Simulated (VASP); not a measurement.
# KCaF3 (Pm-3m) in VASP: a series of runs

Aim: see how the results for KCaF3 move with the level of theory and the settings. Levels: LDA, BLYP+D3(BJ), r2SCAN. Tasks: single point.

Everything below comes from runs of VASP 6.6.1. Logs are shortened: lines on timing, memory, paths and dates and some standing lists are left out, and cuts for length are marked.

## Step 1: The structure

It takes space group Pm-3m (No. 221, cubic). The conventional cell has a = 4.321 Å, b = 4.321 Å, c = 4.321 Å, α = 90.00°, β = 90.00°, γ = 90.00°. Around K (site symmetry m-3m) lie 12 F at 3.06 Å. Around Ca (site symmetry m-3m) lie 6 F at 2.16 Å. Around F (site symmetry 4/mmm) lie 2 Ca at 2.16 Å.

The cell comes from a database or a generator and needn't be the stable form of this composition.

## Step 2: Single point, LDA

INCAR reads:

```
SYSTEM = KCaF3
ALGO     = Normal         ! electronic algorithm
EDIFF    = 1E-6           ! SCF threshold, eV
ENCUT    = 520            ! plane-wave cutoff, eV
GGA      = CA             ! functional
ISIF     = 2              ! what is computed and relaxed
ISMEAR   = 0              ! smearing method
LASPH    = .TRUE.         ! aspherical terms in the spheres
LCHARG   = .TRUE.         ! write CHGCAR
LELF     = .TRUE.         ! ELF
LREAL    = .FALSE.        ! projectors in reciprocal space
LVHAR    = .TRUE.       
LWAVE    = .FALSE.        ! write WAVECAR
NBANDS   = 28             ! bands
NELM     = 60             ! most SCF steps
PREC     = Accurate       ! precision mode
SIGMA    = 0.01           ! smearing width, eV
```

KPOINTS reads:

```
k-points
0
G
  4 4 4
  0 0 0
```

POSCAR reads:

```
KCaF3
1.0
    4.3207530315      0.0000000000      0.0000000000
    0.0000000000      4.3207530315      0.0000000000
    0.0000000000      0.0000000000      4.3207530315
K Ca F
1 1 3
Direct
    0.5000000000      0.5000000000      0.5000000000
    0.0000000000      0.0000000000      0.0000000000
    0.0000000000      0.5000000000      0.0000000000
    0.0000000000      0.0000000000      0.5000000000
    0.5000000000      0.0000000000      0.0000000000
```

Potentials or basis: VASP PAW LDA potentials, release 64 (K_sv, Ca_sv, F).

Run with:

```sh
cat potpaw_LDA.64/K_sv/POTCAR potpaw_LDA.64/Ca_sv/POTCAR potpaw_LDA.64/F/POTCAR > POTCAR
mpirun -np 1 vasp_std > vasp.out
```

OUTCAR:

```text
SYSTEM = KCaF3
   EDIFF = 1E-6
   ENCUT = 520
   GGA = CA
   ISIF = 2
   ISMEAR = 0
   LASPH = .TRUE.
   LREAL = .FALSE.
   NELM = 60
   PREC = Accurate

 ion  position               nearest neighbor table
   1  0.500  0.500  0.500-
   2  0.000  0.000  0.000-   3 2.16   4 2.16   5 2.16   4 2.16   3 2.16   5 2.16
   3  0.000  0.500  0.000-   2 2.16   2 2.16
   4  0.000  0.000  0.500-   2 2.16   2 2.16
   5  0.500  0.000  0.000-   2 2.16   2 2.16

  LATTYP: Found a simple cubic cell.
 ALAT       =     4.3207530315

  Lattice vectors:

 A1 = (   4.3207530315,   0.0000000000,   0.0000000000)
 A2 = (   0.0000000000,   4.3207530315,   0.0000000000)
 A3 = (   0.0000000000,   0.0000000000,   4.3207530315)

Analysis of symmetry for initial positions (statically):
=====================================================================
 Subroutine PRICEL returns:
 Original cell was already a primitive cell.

 Routine SETGRP: Setting up the symmetry group for a
 simple cubic supercell.

 Subroutine GETGRP returns: Found 48 space group operations
 (whereof 48 operations were pure point group operations)
 out of a pool of 48 trial point group operations.

The static configuration has the point symmetry O_h .

Analysis of symmetry for dynamics (positions and initial velocities):
=====================================================================
 Subroutine PRICEL returns:
 Original cell was already a primitive cell.

 Routine SETGRP: Setting up the symmetry group for a
 simple cubic supercell.

 Subroutine GETGRP returns: Found 48 space group operations
 (whereof 48 operations were pure point group operations)
 out of a pool of 48 trial point group operations.

The dynamic configuration has the point symmetry O_h .

 Subroutine INISYM returns: Found 48 space group operations
 (whereof 48 operations are pure point group operations),
 and found     1 'primitive' translations

----------------------------------------------------------------------------------------
[... 76 lines left out ...]
   ISTART =      0    job   : 0-new  1-cont  2-samecut
   ICHARG =      2    charge: 1-file 2-atom 10-const
   ISPIN  =      1    spin polarized calculation?
   LNONCOLLINEAR =      F non collinear calculations
   LSORBIT =      F    spin-orbit coupling
   LASPH  =      T    aspherical Exc in radial PAW
   ENCUT  =  520.0 eV  38.22 Ry    6.18 a.u.   8.03  8.03  8.03*2*pi/ulx,y,z
   NELM   =     60;   NELMIN=  2; NELMDL= -5     # of ELM steps
   EDIFF  = 0.1E-05   stopping-criterion for ELM
   LREAL  =      F    real-space projection
   EDIFFG = 0.1E-04   stopping-criterion for IOM
   NSW    =      0    number of steps for IOM
   IBRION =     -1    ionic relax: 0-MD 1-quasi-New 2-CG
   NFREE  =      0    steps in history (QN), initial steepest desc. (CG)
   ISIF   =      2    stress and relaxation
   ISYM   =      2    0-nonsym 1-usesym 2-fastsym
   POTIM  = 0.5000    time-step for ionic-motion
   TEBEG  =    0.0;   TEEND  =   0.0 temperature during run
   PSTRESS=    0.0 pullay stress
   NELECT =      40.0000    total number of electrons
   NUPDOWN=      -1.0000    fix difference up-down
   EMIN   =  10.00;   EMAX   =-10.00  energy-range for DOS
   EFERMI =   0.00;   METHOD = LEGACY
   ISMEAR =     0;   SIGMA  =   0.01  broadening in eV -4-tet -1-fermi 0-gaus
   EFERMI_NEDOS =   21; number of points for ismear=-14 and -15
   IALGO  =     38    algorithm
   IMIX   =      4    mixing-type and parameters
     AMIX     =   0.40;   BMIX     =  1.00
     AMIX_MAG =   1.60;   BMIX_MAG =  1.00
  volume/ion in A,a.u.               =      16.13       108.87
  Fermi-wavevector in a.u.,A,eV,Ry     =   1.295792  2.448692 22.845238  1.679078
  Thomas-Fermi vector in A             =   2.427290
   LORBIT       =      0    0 simple, 1 ext, 2 COOP (PROOUT), +10 PAW based schemes
   GGA     = CA    functional components
   LHFCALC =     F    Hartree Fock is set to
   AEXX    =    0.0000 exact exchange contribution
   IVDW    =     0    specifies the selected vdW correction
   LEPSILON=     F    determine dielectric tensor
   LRPA    =     F    only Hartree local field effects (RPA)
 non-spin polarized calculation
 Gauss-broadening in eV      SIGMA  =   0.01
  energy-cutoff  :      520.00
  volume of cell :       80.66
 maximum number of plane-waves:      2192
   NGX = 17   NGY = 17   NGZ = 17

 number of electron      39.9999961 magnetization

 Free energy of the ion-electron system (eV)
  ---------------------------------------------------
  ext. energy  EPLUGINS =         0.00000000
  ---------------------------------------------------
  free energy    TOTEN  =       -27.75993381 eV

  energy without entropy =      -27.75993381  energy(sigma->0) =      -27.75993381

 E-fermi :  -2.5520     XC(G=0):  -9.6578

 val. band max:       -2.6101688610   @ k =   0.5000   0.5000   0.5000
 cond. band min:       3.6814247652   @ k =   0.0000   0.0000   0.0000
 fundamental gap:      6.2915936261
 Fermi energy:        -2.5520006761

 k-point     1 :       0.0000    0.0000    0.0000
  band No.  band energies     occupation
      1     -36.8989      2.00000
      2     -28.5192      2.00000
      3     -21.4947      2.00000
      4     -21.3826      2.00000
      5     -21.3826      2.00000
      6     -18.4675      2.00000
[... 299 lines left out ...]
     27       8.7849      0.00000
     28      10.1521      0.00000

------------------------ aborting loop because EDIFF is reached ----------------------------------------

  FORCE on cell =-STRESS in cart. coord.  units (eV):
  Direction    XX          YY          ZZ          XY          YZ          ZX
  --------------------------------------------------------------------------------------
  -------------------------------------------------------------------------------------
  Total        0.2303381      0.2303381      0.2303381      0.0000000     -0.0000000      0.0000000
  in kB        4.5750723      4.5750723      4.5750723      0.0000000     -0.0000000      0.0000000
  external PRESSURE =       4.5750723 kB  Pullay stress =       0.0000000 kB

 VOLUME and BASIS-vectors are now :
 -----------------------------------------------------------------------------
  energy-cutoff  :      520.00
  volume of cell :       80.66
      direct lattice vectors                 reciprocal lattice vectors
     4.320753031  0.000000000  0.000000000     0.231441138  0.000000000  0.000000000
     0.000000000  4.320753031  0.000000000     0.000000000  0.231441138  0.000000000
     0.000000000  0.000000000  4.320753031     0.000000000  0.000000000  0.231441138

 POSITION                                       TOTAL-FORCE (eV/Angst)
 -----------------------------------------------------------------------------------
      2.16038      2.16038      2.16038         0.000000      0.000000      0.000000
      0.00000      0.00000      0.00000         0.000000      0.000000      0.000000
      0.00000      2.16038      0.00000         0.000000      0.000000      0.000000
      0.00000      0.00000      2.16038         0.000000      0.000000      0.000000
      2.16038      0.00000      0.00000         0.000000      0.000000      0.000000
 -----------------------------------------------------------------------------------
    total drift:                                0.000000      0.000000     -0.000000

  FREE ENERGIE OF THE ION-ELECTRON SYSTEM (eV)
  ---------------------------------------------------
  free  energy   TOTEN  =       -27.7599338088 eV

  energy  without entropy=      -27.7599338088  energy(sigma->0) =      -27.75993381
```

OSZICAR:

```text
N       E                     dE             d eps       ncg     rms          rms(c)
DAV:   1     0.383717663024E+03    0.38372E+03   -0.21604E+04   560   0.142E+03
DAV:   2    -0.473253313934E+01   -0.38845E+03   -0.37574E+03   652   0.402E+02
DAV:   3    -0.292203510843E+02   -0.24488E+02   -0.24384E+02   712   0.104E+02
DAV:   4    -0.306019221487E+02   -0.13816E+01   -0.13790E+01  1012   0.167E+01
DAV:   5    -0.306121226468E+02   -0.10200E-01   -0.10200E-01   712   0.144E+00    0.962E+00
DAV:   6    -0.280621673097E+02    0.25500E+01   -0.99035E+00   636   0.185E+01    0.397E+00
DAV:   7    -0.278882072299E+02    0.17396E+00   -0.59312E-01   816   0.513E+00    0.245E+00
DAV:   8    -0.277636835619E+02    0.12452E+00   -0.24107E-01   740   0.407E+00    0.523E-01
DAV:   9    -0.277603613933E+02    0.33222E-02   -0.47271E-02   840   0.150E+00    0.246E-01
DAV:  10    -0.277600136567E+02    0.34774E-03   -0.54662E-03   732   0.487E-01    0.987E-02
DAV:  11    -0.277599467497E+02    0.66907E-04   -0.30751E-04   804   0.152E-01    0.526E-02
DAV:  12    -0.277599330948E+02    0.13655E-04   -0.98452E-05   804   0.570E-02    0.469E-03
DAV:  13    -0.277599338088E+02   -0.71403E-06   -0.63557E-06   720   0.150E-02
   1 F= -.27759934E+02 E0= -.27759934E+02  d E =-.534666E-18
```

It took 18 s on 1 thread of Intel Xeon Platinum 8259CL at 2.50GHz (Skylake/Cascade Lake), shared host; peak memory 0.16 GiB.

What came out:

```yaml
Free_energy: -27.7599 eV
Pressure: 0.5 GPa
Band_gap_on_the_k_mesh: 6.29 eV, indirect (least direct gap 6.38 eV)
```

## Step 3: Single point, BLYP+D3(BJ)

This run uses another cell than the first one, of 17.36 Å³/atom, 1.076 times its volume.

INCAR reads:

```
AGGAC = 1.0
AGGAX = 1.0
ALDAC = 0.0
ALDAX = 1.0
ALGO = Normal
EDIFF = 1E-7
ENCUT = 520
GGA = B5
ISIF = 2
ISMEAR = 0
IVDW = 12
LASPH = True
LCHARG = True
LELF = True
LREAL = False
LVHAR = True
LWAVE = False
NBANDS = 28
NELM = 60
PREC = Accurate
SIGMA = 0.01
VDW_A1 = 0.4298
VDW_A2 = 4.2359
VDW_S6 = 1.0
VDW_S8 = 2.6996
```

KPOINTS reads:

```
k-points
0
Gamma
  4 4 4
```

POSCAR, as its differences from that of step 2:

```diff
@@ -2,5 +2,5 @@
 1.0
-    4.3207530315      0.0000000000      0.0000000000
-    0.0000000000      4.3207530315      0.0000000000
-    0.0000000000      0.0000000000      4.3207530315
+    4.4275689149      0.0000000000      0.0000000000
+    0.0000000000      4.4275689149      0.0000000000
+    0.0000000000      0.0000000000      4.4275689149
 K Ca F
```

Potentials or basis: VASP PAW PBE potentials, release 64 (K_sv, Ca_sv, F).

Run with:

```sh
cat potpaw_PBE.64/K_sv/POTCAR potpaw_PBE.64/Ca_sv/POTCAR potpaw_PBE.64/F/POTCAR > POTCAR
mpirun -np 1 vasp_std > vasp.out
```

Run time: 55 s. Hardware: 1 thread of Intel Xeon Platinum 8259CL at 2.50GHz (Skylake/Cascade Lake), shared host; peak memory 0.22 GiB.

Results (log left out):

```yaml
Free_energy: -26.6982 eV
Pressure: 0.2 GPa
Band_gap_on_the_k_mesh: 6.36 eV, indirect (least direct gap 6.50 eV)
Dispersion_energy_per_atom: -0.328 eV
```

Levels at points of the mesh, in eV from the valence-band top:
```csv
k point,band 17,band 18,band 19,band 20,band 21,band 22,band 23,band 24
"(0.00, 0.00, 0.00)",-0.40,-0.14,-0.14,-0.14,6.36,9.04,9.04,9.04
"(0.50, 0.00, 0.00)",-0.64,-0.53,-0.22,-0.22,8.43,9.13,9.42,9.88
"(0.50, 0.50, 0.00)",-0.58,-0.58,-0.42,-0.01,9.40,9.64,9.64,9.66
"(0.50, 0.50, 0.50)",-1.31,0.00,0.00,0.00,9.85,9.85,9.85,10.29
```

Caveat: the PAW data sets were made with another functional, which shifts forces and pressure a little.

## Step 4: Single point, r2SCAN

This run uses another cell than the first one, of 17.20 Å³/atom, 1.066 times its volume.

POSCAR, as its differences from that of step 3:

```diff
@@ -2,5 +2,5 @@
 1.0
-    4.4275689149      0.0000000000      0.0000000000
-    0.0000000000      4.4275689149      0.0000000000
-    0.0000000000      0.0000000000      4.4275689149
+    4.4143814212      0.0000000000      0.0000000000
+    0.0000000000      4.4143814212      0.0000000000
+    0.0000000000      0.0000000000      4.4143814212
 K Ca F
```

INCAR.step1 reads:

```
PREC = Accurate
ENCUT = 520
ISMEAR = 0
SIGMA = 0.01
LREAL = False
LASPH = True
NELM = 60
NBANDS = 28
GGA = PE
ALGO = Normal
EDIFF = 1E-4
LWAVE = True
LCHARG = False
```

INCAR.step2 reads:

```
PREC = Accurate
ENCUT = 520
EDIFF = 1E-6
ISMEAR = 0
SIGMA = 0.01
LREAL = False
LASPH = True
NELM = 60
ALGO = Normal
ISIF = 2
LWAVE = False
LCHARG = False
METAGGA = R2SCAN
LMIXTAU = True
NBANDS = 28
ISTART = 1
```

KPOINTS reads:

```
regular mesh
0
Gamma
  4 4 4
```

Run with:

```sh
cat potpaw_PBE.64/K_sv/POTCAR potpaw_PBE.64/Ca_sv/POTCAR potpaw_PBE.64/F/POTCAR > POTCAR
cp INCAR.step1 INCAR
mpirun -np 1 vasp_std > vasp.out
cp INCAR.step2 INCAR
mpirun -np 1 vasp_std > vasp.out
```

Wall time 98 s (1 thread of Intel Xeon Platinum 8259CL at 2.50GHz (Skylake/Cascade Lake), shared host); peak memory 0.22 GiB.

Results (log left out):

- Free energy: -40.7415 eV
- Pressure: 0.5 GPa
- Band gap on the k mesh: 7.13 eV, indirect (least direct gap 7.27 eV)

Levels at points of the mesh, in eV from the valence-band top:
| k point | band 16 | band 17 | band 18 | band 19 | band 20 | band 21 | band 22 | band 23 | band 24 | band 25 |
| --- | --- | --- | --- | --- | --- | --- | --- | --- | --- | --- |
| (0.00, 0.00, 0.00) | -0.41 | -0.41 | -0.13 | -0.13 | -0.13 | 7.13 | 9.87 | 9.87 | 9.87 | 9.94 |
| (0.50, 0.00, 0.00) | -0.65 | -0.65 | -0.54 | -0.20 | -0.20 | 9.24 | 9.95 | 10.28 | 10.76 | 10.76 |
| (0.50, 0.50, 0.00) | -0.71 | -0.59 | -0.59 | -0.40 | -0.01 | 10.26 | 10.51 | 10.51 | 10.56 | 11.70 |
| (0.50, 0.50, 0.50) | -1.32 | -1.32 | 0.00 | 0.00 | 0.00 | 10.73 | 10.73 | 10.73 | 11.19 | 11.19 |

Caveat: the PAW data sets were made with another functional, which shifts forces and pressure a little. A k mesh can miss the band edges.

## Step 5: Summary

```csv
level,potentials or basis,cell,gap on the mesh (eV),pressure (GPa)
LDA,"VASP PAW LDA potentials, release 64 (K_sv, Ca_sv, F)","Pm-3m, 16.13 Å³/atom",6.29,0.5
BLYP+D3(BJ),"VASP PAW PBE potentials, release 64 (K_sv, Ca_sv, F)","Pm-3m, 17.36 Å³/atom",6.36,0.2
r2SCAN,"VASP PAW PBE potentials, release 64 (K_sv, Ca_sv, F)","Pm-3m, 17.2 Å³/atom",7.13,0.5
```

Alike in all rows: task single point; no spin polarisation; k mesh 4 × 4 × 4; cutoff (eV) 520; smearing gaussian 0.01 eV.

Caveats: the PAW data sets were made with another functional, which shifts forces and pressure a little (some runs).

Absolute energies hang on the potentials; compare differences alone.
